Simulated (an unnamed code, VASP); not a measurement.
**Cross-check of ZrO2 between VASP and the unnamed code**

One calculation is typed for both programs; each brings its own data sets. How far apart do they land? The cell is taken from a series of runs on this material, whose earlier steps may have relaxed, scaled, displaced or heated it; both programs get it as it stands.

Calculated with the unnamed code; plane waves, with VASP 6.6.1 beside it; LDA.

### 1. The starting structure

It takes space group P4_2/nmc (No. 137, tetragonal). The conventional cell has a = 3.518 Å, b = 3.518 Å, c = 5.020 Å, α = 90.00°, β = 90.00°, γ = 90.00°. Nearest to O lie 4 Zr at 2.07 to 2.26 Å. Nearest to Zr lie 8 O at 2.07 to 2.26 Å. Farther neighbours and most contacts between anions are not listed.

Coordinates:

```xyz
6
Lattice="3.5178 0.0000 0.0000 0.0000 3.5178 0.0000 0.0000 0.0000 5.0202" Properties=species:S:1:pos:R:3 pbc="T T T"
O     0.0000    1.7589    1.0872
O     0.0000    1.7589    3.5973
O     1.7589    0.0000    1.4229
O     1.7589    0.0000    3.9330
Zr    0.0000    0.0000    0.0000
Zr    1.7589    1.7589    2.5101
```

### 2. VASP: zone-centre phonons, LDA

Second derivatives magnify differences that forces hide, and they need a tight electronic threshold.

Lines of VASP's logs that name or quote its potential files are left out.

INCAR

```
SYSTEM = ZrO2
PREC = Accurate
ENCUT = 600
EDIFF = 1E-08
NELM = 120
ISMEAR = 0
SIGMA = 0.01
LREAL = .FALSE.
ALGO = Normal
GGA = CA
NBANDS = 30
LASPH = .TRUE.
LORBIT = 11
LWAVE = .FALSE.
LCHARG = .FALSE.
ISIF = 2
IBRION = 8
LEPSILON = .TRUE.
GGA_COMPAT = .FALSE.
EFERMI = MIDGAP
KPAR = 2
```

POSCAR

```
ZrO2
1.0
    3.5177901422      0.0000000000      0.0000000000
    0.0000000000      3.5177901422      0.0000000000
    0.0000000000      0.0000000000      5.0202346947
O Zr
4 2
Direct
    0.0000000000      0.5000000000      0.2165635694
    0.0000000000      0.5000000000      0.7165635694
    0.5000000000      0.0000000000      0.2834364306
    0.5000000000      0.0000000000      0.7834364306
    0.0000000000      0.0000000000      0.0000000000
    0.5000000000      0.5000000000      0.5000000000
```

KPOINTS

```
Automatic mesh
0
Gamma
8 8 6
0 0 0
```

Potentials, in the order of the species: O and Zr_sv (LDA family, release 64).

The run is started by

```sh
$ mpirun -np 2 vasp_std
```

Numbers of over 12 decimals in the logs are rounded to 6 here.

What it wrote:

```text
[banner, memory and clock lines left out]
running    2 mpi-ranks, on    1 nodes
 distrk:  each k-point on    1 cores,    2 groups
 distr:  one band on    1 cores,    1 groups

 POSCAR found type information on POSCAR O Zr
 POSCAR found :  2 types and       6 ions
 LDA part: xc-table for (Slater(with rela. corr.)+CA(PZ))
 , standard interpolation
 POSCAR, INCAR and KPOINTS ok, starting setup
 FFT: planning ... GRIDC
 FFT: planning ... GRID_SOFT
 FFT: planning ... GRID
 WAVECAR not read
 entering main loop
       N       E                     dE             d eps       ncg     rms          rms(c)
DAV:   1     0.483528084602E+03    0.48353E+03   -0.30367E+04  3600   0.185E+03
DAV:   2    -0.422968299407E+02   -0.52582E+03   -0.50687E+03  4606   0.469E+02
DAV:   3    -0.730807454226E+02   -0.30784E+02   -0.30623E+02  5288   0.110E+02
DAV:   4    -0.746103981458E+02   -0.15297E+01   -0.15281E+01  5292   0.196E+01
DAV:   5    -0.746397761364E+02   -0.29378E-01   -0.29376E-01  4690   0.258E+00    0.413E+01
DAV:   6    -0.628529671748E+02    0.11787E+02   -0.60732E+01  4264   0.501E+01    0.180E+01
DAV:   7    -0.628251371225E+02    0.27830E-01   -0.40089E+00  5116   0.118E+01    0.999E+00
DAV:   8    -0.627534192607E+02    0.71718E-01   -0.37869E-01  4344   0.448E+00    0.820E-01
DAV:   9    -0.627457197934E+02    0.76995E-02   -0.89534E-02  4500   0.160E+00    0.480E-01
DAV:  10    -0.627450088499E+02    0.71094E-03   -0.17563E-02  4232   0.101E+00    0.286E-01
DAV:  11    -0.627449217825E+02    0.87067E-04   -0.25951E-03  4244   0.381E-01    0.127E-01
DAV:  12    -0.627448474127E+02    0.74370E-04   -0.31602E-04  4172   0.124E-01    0.171E-02
DAV:  13    -0.627448488739E+02   -0.14612E-05   -0.26851E-05  5084   0.342E-02    0.951E-03
DAV:  14    -0.627448488679E+02    0.60163E-08   -0.38564E-07  4542   0.405E-03    0.240E-03
DAV:  15    -0.627448488763E+02   -0.84219E-08   -0.29444E-08  4018   0.932E-04
   1 F= -.62744849E+02 E0= -.62744849E+02  d E =0.000000E+00
 Linear response reoptimize wavefunctions to high precision
DAV:   1    -0.627448488769E+02   -0.56116E-09   -0.29051E-09  3006   0.318E-04
DAV:   2    -0.627448488769E+02   -0.36380E-11   -0.34135E-10  2616   0.106E-04
 Linear response G [H, r] |phi>, progress :
  Direction:   1
       N       E                     dE             d eps       ncg     rms
RMM:   1    -0.188428034376E+03   -0.18843E+03    0.13582E+03  8018   0.192E+02
RMM:   2    -0.185195350661E+03    0.32327E+01   -0.62878E+01  6749   0.384E+01
RMM:   3    -0.188506459088E+03   -0.33111E+01   -0.19407E+01  8313   0.130E+01
RMM:   4    -0.188956098358E+03   -0.44964E+00   -0.26934E+00  8647   0.506E+00
RMM:   5    -0.189040955047E+03   -0.84857E-01   -0.45130E-01  8780   0.184E+00
RMM:   6    -0.189054113001E+03   -0.13158E-01   -0.83271E-02  8867   0.747E-01
RMM:   7    -0.189056403180E+03   -0.22902E-02   -0.21522E-02  8823   0.316E-01
RMM:   8    -0.189056816157E+03   -0.41298E-03   -0.13345E-02  9028   0.151E-01
RMM:   9    -0.189056923068E+03   -0.10691E-03   -0.67792E-03  9021   0.795E-02
RMM:  10    -0.189056953387E+03   -0.30319E-04   -0.36838E-03  9034   0.458E-02
RMM:  11    -0.189056963006E+03   -0.96187E-05   -0.28041E-03  8917   0.284E-02
RMM:  12    -0.189056968087E+03   -0.50812E-05   -0.17153E-03  8828   0.196E-02
RMM:  13    -0.189056969390E+03   -0.13035E-05   -0.92225E-04  8712   0.149E-02
RMM:  14    -0.189056969377E+03    0.13289E-07   -0.82273E-04  8584   0.123E-02
RMM:  15    -0.189056970311E+03   -0.93387E-06   -0.60864E-04  8411   0.110E-02
RMM:  16    -0.189056970225E+03    0.86076E-07   -0.54841E-04  8169   0.102E-02
RMM:  17    -0.189056970824E+03   -0.59925E-06   -0.63523E-04  7912   0.980E-03
RMM:  18    -0.189056970873E+03   -0.48813E-07   -0.52109E-04  7707   0.956E-03
RMM:  19    -0.189056971188E+03   -0.31462E-06   -0.46348E-04  7549   0.943E-03
 Linear response G [H, r] |phi>, progress :
  Direction:   2
       N       E                     dE             d eps       ncg     rms
RMM:   1    -0.178970571862E+03   -0.17897E+03    0.14975E+03  8001   0.193E+02
RMM:   2    -0.179550953931E+03   -0.58038E+00   -0.69577E+01  6799   0.371E+01
RMM:   3    -0.182490960571E+03   -0.29400E+01   -0.15934E+01  7863   0.116E+01
RMM:   4    -0.182872194881E+03   -0.38123E+00   -0.24774E+00  8395   0.470E+00
RMM:   5    -0.182946561729E+03   -0.74367E-01   -0.42438E-01  8508   0.170E+00
RMM:   6    -0.182957412903E+03   -0.10851E-01   -0.81916E-02  8600   0.705E-01
RMM:   7    -0.182959516378E+03   -0.21035E-02    0.34512E-03  8538   0.309E-01
RMM:   8    -0.182959974789E+03   -0.45841E-03   -0.29979E-04  8613   0.151E-01
RMM:   9    -0.182960088102E+03   -0.11331E-03    0.28950E-03  8523   0.798E-02
RMM:  10    -0.182960141893E+03   -0.53791E-04    0.26167E-03  8392   0.462E-02
RMM:  11    -0.182960156772E+03   -0.14879E-04    0.19613E-03  8367   0.293E-02
RMM:  12    -0.182960161271E+03   -0.44985E-05    0.14744E-03  8218   0.203E-02
[...]
RMM:  10    -0.362227683116E+00    0.15801E-06   -0.12746E-06 19308   0.913E-04    0.487E-05
RMM:  11    -0.362227452727E+00    0.23039E-06   -0.19589E-07 19413   0.551E-04    0.381E-05
RMM:  12    -0.362227486929E+00   -0.34202E-07   -0.56930E-07 19467   0.376E-04    0.225E-05
RMM:  13    -0.362227551062E+00   -0.64133E-07   -0.24903E-07 19620   0.294E-04    0.842E-06
[...]
RMM:  23    -0.365525510820E+00   -0.29897E-09    0.19265E-07 15333   0.255E-04    0.121E-07
RMM:  24    -0.365525510862E+00   -0.42265E-10    0.33204E-07 14351   0.255E-04    0.907E-08
 first order change of Fermi-energy  -0.28300E-05
 force on displaced ion       1 direction 2 :   0.000 -18.484  -0.002
 Born effective charge ion    1 direction 2 :   0.000  -3.414   0.000
 Linear response progress:
  Degree of freedom:   3/  5
       N       E                     dE             d eps       ncg     rms          rms(c)
RMM:   1    -0.383018230040E+00   -0.38302E+00    0.16174E-01 12993   0.296E+00
RMM:   2    -0.368688322425E+00    0.14330E-01   -0.19588E-02 11112   0.619E-01    0.401E-01
RMM:   3    -0.370071164588E+00   -0.13828E-02   -0.39816E-03 11592   0.262E-01    0.245E-01
RMM:   4    -0.371823582940E+00   -0.17524E-02   -0.15421E-03 11888   0.163E-01    0.634E-02
RMM:   5    -0.371969856832E+00   -0.14627E-03   -0.41184E-04 13129   0.646E-02    0.177E-02
RMM:   6    -0.371976665845E+00   -0.68090E-05   -0.75046E-05 14116   0.276E-02    0.905E-03
RMM:   7    -0.371966344522E+00    0.10321E-04   -0.21637E-05 13986   0.134E-02    0.580E-03
RMM:   8    -0.371952187692E+00    0.14157E-04   -0.90832E-06 13316   0.857E-03    0.102E-03
RMM:   9    -0.371955981321E+00   -0.37936E-05   -0.49736E-06 14837   0.396E-03    0.867E-04
RMM:  10    -0.371955528949E+00    0.45237E-06   -0.73536E-06 14659   0.215E-03    0.251E-04
RMM:  11    -0.371955326511E+00    0.20244E-06   -0.81829E-06 15177   0.121E-03    0.115E-04
RMM:  12    -0.371954987589E+00    0.33892E-06   -0.43878E-06 15045   0.725E-04    0.679E-05
RMM:  13    -0.371955095678E+00   -0.10809E-06   -0.53976E-06 14895   0.494E-04    0.238E-05
RMM:  14    -0.371955027066E+00    0.68612E-07   -0.31115E-06 15192   0.369E-04    0.145E-05
RMM:  15    -0.371954892943E+00    0.13412E-06   -0.19701E-06 15699   0.298E-04    0.167E-05
RMM:  16    -0.371954825596E+00    0.67347E-07   -0.88719E-07 15026   0.261E-04    0.275E-05
RMM:  17    -0.371954798434E+00    0.27162E-07   -0.83486E-07 14060   0.244E-04    0.167E-05
RMM:  18    -0.371954743036E+00    0.55397E-07   -0.21718E-07 14720   0.232E-04    0.105E-05
RMM:  19    -0.371954748921E+00   -0.58842E-08   -0.28525E-07 14936   0.223E-04    0.752E-06
RMM:  20    -0.371954740885E+00    0.80354E-08   -0.47538E-08 13586   0.222E-04    0.469E-06
 first order change of Fermi-energy   0.49746E+00
 force on displaced ion       1 direction 3 :   0.000   0.000 -15.007
 Born effective charge ion    1 direction 3 :   0.000   0.000  -2.648
 Linear response progress:
  Degree of freedom:   4/  5
       N       E                     dE             d eps       ncg     rms          rms(c)
RMM:   1    -0.724592213482E+00   -0.72459E+00    0.19862E+00  9647   0.106E+01
RMM:   2    -0.675456052466E+00    0.49136E-01   -0.15122E-01 12195   0.206E+00    0.257E-01
RMM:   3    -0.677631544219E+00   -0.21755E-02   -0.36539E-02 15223   0.620E-01    0.121E-01
RMM:   4    -0.679512236101E+00   -0.18807E-02   -0.10525E-02 18599   0.263E-01    0.593E-02
RMM:   5    -0.679829591952E+00   -0.31736E-03   -0.62970E-04 18555   0.913E-02    0.217E-02
RMM:   6    -0.679778597934E+00    0.50994E-04   -0.16532E-04 19341   0.438E-02    0.216E-03
RMM:   7    -0.679760800011E+00    0.17798E-04   -0.42847E-05 19280   0.207E-02    0.213E-03
RMM:   8    -0.679758084244E+00    0.27158E-05   -0.29756E-05 19643   0.115E-02    0.823E-04
RMM:   9    -0.679762720765E+00   -0.46365E-05   -0.86524E-06 19704   0.678E-03    0.183E-04
RMM:  10    -0.679765770319E+00   -0.30496E-05   -0.26020E-07 20195   0.431E-03    0.226E-04
RMM:  11    -0.679766139400E+00   -0.36908E-06    0.20134E-06 20485   0.290E-03    0.255E-04
RMM:  12    -0.679762458540E+00    0.36809E-05    0.25009E-06 19170   0.222E-03    0.416E-04
RMM:  13    -0.679762640468E+00   -0.18193E-06    0.32592E-06 20277   0.166E-03    0.433E-04
RMM:  14    -0.679761060451E+00    0.15800E-05    0.32881E-06 19536   0.132E-03    0.447E-04
RMM:  15    -0.679757858164E+00    0.32023E-05    0.36909E-06 18719   0.112E-03    0.557E-04
RMM:  16    -0.679758272930E+00   -0.41477E-06    0.30048E-06 19811   0.878E-04    0.560E-04
RMM:  17    -0.679758569273E+00   -0.29634E-06    0.29744E-06 19612   0.730E-04    0.562E-04
RMM:  18    -0.679757512546E+00    0.10567E-05    0.27393E-06 18484   0.638E-04    0.597E-04
 first order change of Fermi-energy  -0.63577E-04
 force on displaced ion       5 direction 1 : -10.450   0.000   0.001
 Born effective charge ion    5 direction 1 :   5.742   0.000  -0.000
 Linear response progress:
  Degree of freedom:   5/  5
       N       E                     dE             d eps       ncg     rms          rms(c)
RMM:   1    -0.785052815607E+00   -0.78505E+00    0.19454E+00  7913   0.104E+01
RMM:   2    -0.738045169454E+00    0.47008E-01   -0.13175E-01  9393   0.203E+00    0.271E-01
RMM:   3    -0.739899070058E+00   -0.18539E-02   -0.41808E-02 12157   0.671E-01    0.150E-01
RMM:   4    -0.742011676236E+00   -0.21126E-02   -0.11934E-02 12718   0.327E-01    0.742E-02
RMM:   5    -0.742506276953E+00   -0.49460E-03   -0.96711E-04 14522   0.105E-01    0.477E-02
RMM:   6    -0.742692256026E+00   -0.18598E-03   -0.19835E-04 13729   0.532E-02    0.398E-03
RMM:   7    -0.742634601929E+00    0.57654E-04   -0.65215E-05 14650   0.242E-02    0.361E-03
RMM:   8    -0.742609300907E+00    0.25301E-04   -0.29947E-05 14831   0.118E-02    0.185E-03
RMM:   9    -0.742603800570E+00    0.55003E-05   -0.38571E-06 15139   0.592E-03    0.127E-03
RMM:  10    -0.742598735641E+00    0.50649E-05    0.56288E-06 14684   0.354E-03    0.378E-04
RMM:  11    -0.742600163238E+00   -0.14276E-05   -0.65799E-07 15098   0.204E-03    0.820E-05
RMM:  12    -0.742599482522E+00    0.68072E-06   -0.36637E-06 15414   0.129E-03    0.831E-05
RMM:  13    -0.742599306323E+00    0.17620E-06   -0.12582E-06 15823   0.843E-04    0.553E-05
RMM:  14    -0.742599427547E+00   -0.12122E-06   -0.43739E-06 15826   0.607E-04    0.803E-05
RMM:  15    -0.742599201658E+00    0.22589E-06   -0.50347E-06 14899   0.474E-04    0.737E-05
RMM:  16    -0.742599385088E+00   -0.18343E-06   -0.61017E-06 15334   0.392E-04    0.839E-05
RMM:  17    -0.742599413612E+00   -0.28525E-07   -0.66111E-06 15358   0.339E-04    0.872E-05
 first order change of Fermi-energy  -0.17012E-04
 force on displaced ion       5 direction 3 :   0.000   0.000 -28.266
 Born effective charge ion    5 direction 3 :   0.000   0.000   5.296
 Born effective charges drift removed
 Linear response finished
```

(Continued in part 2 of 3.)

[Lines on the potential files, build, host, timing and source positions are cut from VASP's logs without a mark.]

[Logs are printed without paths, hosts, clocks, repeated set-up lines and the standing remarks that a program may print on its own settings, such as how far it seeks lower states.]

[Hosts, paths, dates, database ids (printed as entryN), source tags and the programs' standing remarks are cut or masked in the printed files.]

[VASP runs that did not converge can be left out without a line of their own.]
